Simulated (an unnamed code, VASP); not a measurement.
## Cross-check of C (Diamond) between VASP and the unnamed code

Aim: how closely do two programs agree when they are given the same cell, functional and k mesh? The cell is taken from a series of runs on this material, whose earlier steps may have relaxed, scaled, displaced or heated it; both programs get it as it stands.

Calculated with the unnamed code; plane waves, with VASP 6.6.1 beside it; PBE.

## Step 1: Starting point

Symmetry: I4_1/amd, No. 141, tetragonal system. Conventional cell: a = 2.627 Å, b = 2.627 Å, c = 3.539 Å, α = 90.00°, β = 90.00°, γ = 90.00°. Nearest to C lie 4 C at 1.58 Å.

## Step 2: unnamed code: zone-centre phonons, PBE

The unnamed code runs on its PAW soft_1 files.

Second derivatives magnify differences that forces hide, and they need a tight electronic threshold.

Contents of input.yaml:

```yaml
crystal:
  lattice:
    - [0.0, 1.8572471523, 1.7696016024]
    - [1.8572471523, 0.0, 1.7696016024]
    - [1.8572471523, 1.8572471523, 0.0]
  atoms:
    - { symbol: C, position: [0.5, 0.5, 0.5] }
    - { symbol: C, position: [0.75, 0.75, 0.75] }
kpoints:
  mp_grid: { grid: [12, 12, 12] }
hamiltonian:
  xc: pbe
  pseudopotentials: { kind: paw, paw: { folder: soft_1 } }
scf:
  occupations: { method: fixed }
output:
  eigenvalues: true
phonons:
  method: dfpt
  dielectric: true
  rigid_motions: translations
```

Launch:

```console
> dft run input.yaml --threads 4 --pin off --max-ram 10240MiB --backend cpu --events-out ev --progress --plain --runs-dir out
```

Numbers of over 12 decimals in the logs are rounded to 6 here.

The log of the run:

```text
Engine: dft, aarch64-unknown-linux-gnu
Pseudopotentials: kind: paw
Pseudopotential: C, paw, valence charge 4, recommended cutoff 420 eV (normal), soft_1/C.paw
Functional definition: PBE
  parameter kappa = 0.804
  parameter beta = 0.066725
  exchange = pbe_x(kappa = kappa, mu = beta*pi^2/3)
  correlation = pbe_c(beta = beta)
Crystal: 2 atoms, lattice volume = 12.208 Å³
Basis set: ecut = 420 eV, 257 PW (Γ), exchange–correlation on 40×40×40 points (8 copies of the dense FFT grid, shifted against one another)
Bands: 8, of which v1, the nominal top of the filled ones, is band 4 counted from 1 (3 counted from 0)
Symmetry: 16 space group operations
k-points: 868 of 1728 (irreducible under 1 space group operation, time reversal used)
Non-local potential: C, projectors of the file, l = 0: 2, l = 1: 2, l = 2: 1
PAW form: soft (Blöchl's): semilocal exchange-correlation on the pseudo side does not see the compensation charge
PAW one-centre angular grid: C, 110 points (default); XC on 64 Gauss nodes
Initial density: superposition of atomic densities (chi_scale 0.1, normalization cell)
Initial wavefunctions: pseudopotential atomic-orbital guess
Functional: x = pbe(κ = 0.804, μ = 0.219515), c = pbe(β = 0.066725)
SCF iter   1: F=—  HF=-501.930940 eV  |F-HF|=—  |Δ(HF+E_count)|=         —  Δρ=1.22e-1  dr2=1.29e0  ethr=3.10e-3  ⟨swp⟩=3.8  Hψ=39510  notcnv=0  defer=1587
preconditioner: auto → none  [insulator: Δε(μ)=3.391 eV  Ē_g=18.513 eV  n_scr=0 (ndim 8)  ℏωp=30.1 eV  f_vac=0.000  ε∞_Penn≈3.6]
SCF iter   2: F=—  HF=-501.534123 eV  |F-HF|=—  |Δ(HF+E_count)|=   3.97e-1  Δρ=5.02e-2  dr2=1.88e-1  ethr=3.10e-3  ⟨swp⟩=2.9  Hψ=18790  notcnv=0  defer=1503
SCF iter   3: F=—  HF=-501.494106 eV  |F-HF|=—  |Δ(HF+E_count)|=   4.00e-2  Δρ=5.51e-3  dr2=1.23e-3  ethr=2.35e-3  ⟨swp⟩=3.0  Hψ=12213  notcnv=0  defer=1675
SCF iter   4: F=—  HF=-501.494540 eV  |F-HF|=—  |Δ(HF+E_count)|=   4.35e-4  Δρ=2.33e-4  dr2=2.59e-6  ethr=1.54e-5  ⟨swp⟩=2.9  Hψ=10672  notcnv=0  defer=1733
SCF iter   5: F=—  HF=-501.494543 eV  |F-HF|=—  |Δ(HF+E_count)|=   3.04e-6  Δρ=3.55e-5  dr2=3.80e-8  ethr=3.24e-8  ⟨swp⟩=2.0  Hψ=10372  notcnv=0  defer=478
SCF iter   6: F=—  HF=-501.494543 eV  |F-HF|=—  |Δ(HF+E_count)|=   7.84e-8  Δρ=3.72e-6  dr2=6.41e-10  ethr=4.76e-10  ⟨swp⟩=2.1  Hψ=10201  notcnv=0  defer=29
SCF iter   7: F=-501.494543 eV  HF=-501.494543 eV  |F-HF|=6.25e-13  |Δ(HF+E_count)|=  9.92e-11  Δρ=4.22e-7  dr2=9.62e-12  ethr=1.25e-12  ⟨swp⟩=6.9  Hψ=35675  notcnv=0
SCF 1 converged in 7 iterations: F = -501.494543 eV  dr2 = 9.62e-12
  greatest PAW one-centre occupation: 0.636 electrons in one spin orbital (limit 2), on the C atom at site 1 (counted from 0), in its partial waves of l = 0
NSCF: frozen V_eff on 3 k-points
DFPT response loops at Γ: preconditioner auto → none (the input reference at scf.mixing.eps_inf says where Resta's filter doesn't serve); β = 0.50; Broyden in place of MSR1
── the response to a field inside a basis, on 12×12×12 k-points: an SCF that follows is theirs, and a resumed run solves both again ──
Bands: 5, of which v1, the nominal top of the filled ones, is band 4 counted from 1 (3 counted from 0)
k-points: 468 of 1728 (irreducible under 4 space group operations)
Initial density: handed on by an earlier stage of this run
Initial wavefunctions: pseudopotential atomic-orbital guess (no wavefunctions were taken with the density)
Eigensolver: Dense (468 Hₖ)
SCF iter   1: F=—  HF=-501.496530 eV  |F-HF|=—  |Δ(HF+E_count)|=         —  Δρ=4.04e-4  dr2=2.49e-6  ethr=1.00e-1
preconditioner: auto → none  [insulator: Δε(μ)=3.103 eV  Ē_g=15.207 eV  n_scr=0 (ndim 8)  ℏωp=30.1 eV  f_vac=0.000  ε∞_Penn≈4.9]
SCF iter   2: F=—  HF=-501.496534 eV  |F-HF|=—  |Δ(HF+E_count)|=   4.00e-6  Δρ=2.04e-4  dr2=6.02e-7  ethr=3.12e-8
SCF iter   3: F=-501.496536 eV  HF=-501.496536 eV  |F-HF|=2.74e-9  |Δ(HF+E_count)|=   1.51e-6  Δρ=8.60e-6  dr2=1.43e-9  ethr=7.52e-9
SCF 1 converged in 3 iterations: F = -501.496536 eV  dr2 = 1.43e-9
DFPT response loops at Γ: mixed as the last ones told, above
SCF converged after 7 iterations
Free energy (F): -501.494543 eV
Harris-Foulkes:  -501.494543 eV  (|F-HF|=6.25e-13)
Internal energy: -501.494543 eV  (E = F + TS)
E sigma→0 (E₀):  -501.494543 eV
Fermi energy:    12.495707 eV
--- Per-component energies (eV) ---
  E_band       = 28.202669
  E_kinetic    = 174.868907
  E_local      = -115.829394  (includes V_loc(G=0)·N_el)
  E_nonlocal   = 45.340661
  E_hartree    = 27.433767
  E_xc         = -94.155095
  E_vxc        = -116.184726  (∫ρ·V_xc dr)
  E_paw        = -199.484537  (= ΣΔE_a)
  E_vpaw       = -14.860329  (= ΣTr[D̂ρ^β])
  E_aug_tail   = 0.000037  (compensation charges beyond the density's cutoff)
  E_ewald      = -339.668888
  E_smearing   = -0.000000  (= −TS)
  E_closure    = 0.000000  (closes the sum)
  Σ components = -501.494543   (vs F -501.494543, Δ=0.00e0)
--- Band table (eV; the first three rows and the last of 868) ---
  k-point 0: bands = ["-8.4644", "11.8389", "11.8389", "12.4957", "17.0859", "17.6633", "17.6633", "23.6448"]
  k-point 1: bands = ["-8.2813", "10.8438", "11.5322", "12.0532", "17.4917", "18.0364", "18.2726", "23.8652"]
  k-point 2: bands = ["-7.7348", "8.4945", "10.8497", "11.3878", "18.2757", "18.8379", "19.2536", "24.5166"]
  k-point 867: bands = ["-3.0835", "-0.5299", "9.0536", "9.8276", "19.3010", "20.0405", "20.9722", "27.0494"]
--- Phonons (Γ-DFPT): 2 representative perturbations + reference, on 868 of 1728 k-points (Σ response iterations 6) ---
  k mesh reduced under 1 symmetry operation, with k and −k counted as one. Each operation leaves every solved perturbation unchanged. A smaller set is not considered because the run solves the response to a homogeneous field
  ASR residual: 1.783e-5 → 0.000e0 eV/Å²; symmetrization residual: 2.526e-7 eV/Å²
  ASR residual per site (eV/Å²): 1.78e-5 1.78e-5
  Γ frequencies (cm⁻¹): 0.00 0.00 0.00 1184.97 1184.97 1225.55
  ε∞ (high-frequency dielectric tensor):
        6.179437     0.000000     0.000000
        0.000000     6.179437     0.000000
        0.000000     0.000000     5.631382
  ε⁰ (static dielectric tensor: ions relaxed, cell fixed):
        6.179437     0.000000     0.000000
        0.000000     6.179437     0.000000
        0.000000     0.000000     5.631382
  ε⁰ − ε∞ (ionic part):
        0.000000     0.000000     0.000000
        0.000000     0.000000     0.000000
        0.000000     0.000000     0.000000
  softest optical mode at Γ: 1184.97 cm⁻¹; the repairs (sum rule, projections) moved no ω² at Γ by more than (0.66 cm⁻¹)²
  Born effective charges Z* (e; rows j = field, columns β = displacement):
    site 0:
         0.00000    0.00000    0.00000
         0.00000    0.00000   -0.00000
         0.00000   -0.00000    0.00000
    site 1:
         0.00000    0.00000    0.00000
         0.00000    0.00000    0.00000
         0.00000    0.00000    0.00000
  Z* charge neutrality: 7.622e-4 e pre-enforcement
  solved inside a basis spanned on kpoints, on 12×12×12 k-points, its susceptibility summed on 16×16×16: ε∞ is read to err by 1.7e-2, Z* by 4.6e-3 e (field_mesh: kpoints solves on kpoints)
  optical modes at Γ without the LO–TO term, one row a degenerate level:
      ω (cm⁻¹)  modes    IR ((D/Å)²/amu)
       1184.97      2             0.0000
       1225.55      1             0.0000
  optical modes at Γ + LO–TO along q̂ = [1.0000, 0.0000, 0.0000]:
      ω (cm⁻¹)  modes    IR ((D/Å)²/amu)
       1184.97      2             0.0000
       1225.55      1             0.0000
  optical modes at Γ + LO–TO along q̂ = [0.0000, 1.0000, 0.0000]:
      ω (cm⁻¹)  modes    IR ((D/Å)²/amu)
       1184.97      2             0.0000
       1225.55      1             0.0000
  optical modes at Γ + LO–TO along q̂ = [0.0000, 0.0000, 1.0000]:
      ω (cm⁻¹)  modes    IR ((D/Å)²/amu)
       1184.97      2             0.0000
       1225.55      1             0.0000
```

Elapsed: 16 s, on 4 threads of Arm Neoverse V2, shared host; peak memory 0.75 GiB.

In the SCF lines HF is the Harris–Foulkes energy and dr2 the Hartree energy of the density residual, in eV; the loop may stop once dr2 is under the threshold and the program's other checks hold. Hψ counts applications of the Hamiltonian.

(Part 1 of 2 ends here.)

[Lines on the potential files, build, host, timing and source positions are cut from VASP's logs without a mark.]

[Logs are printed without paths, hosts, clocks, repeated set-up lines and the standing remarks that a program may print on its own settings, such as how far it seeks lower states.]

[Hosts, paths, dates, database ids (printed as entryN), source tags and the programs' standing remarks are cut or masked in the printed files.]

[VASP runs that did not converge can be left out without a line of their own.]
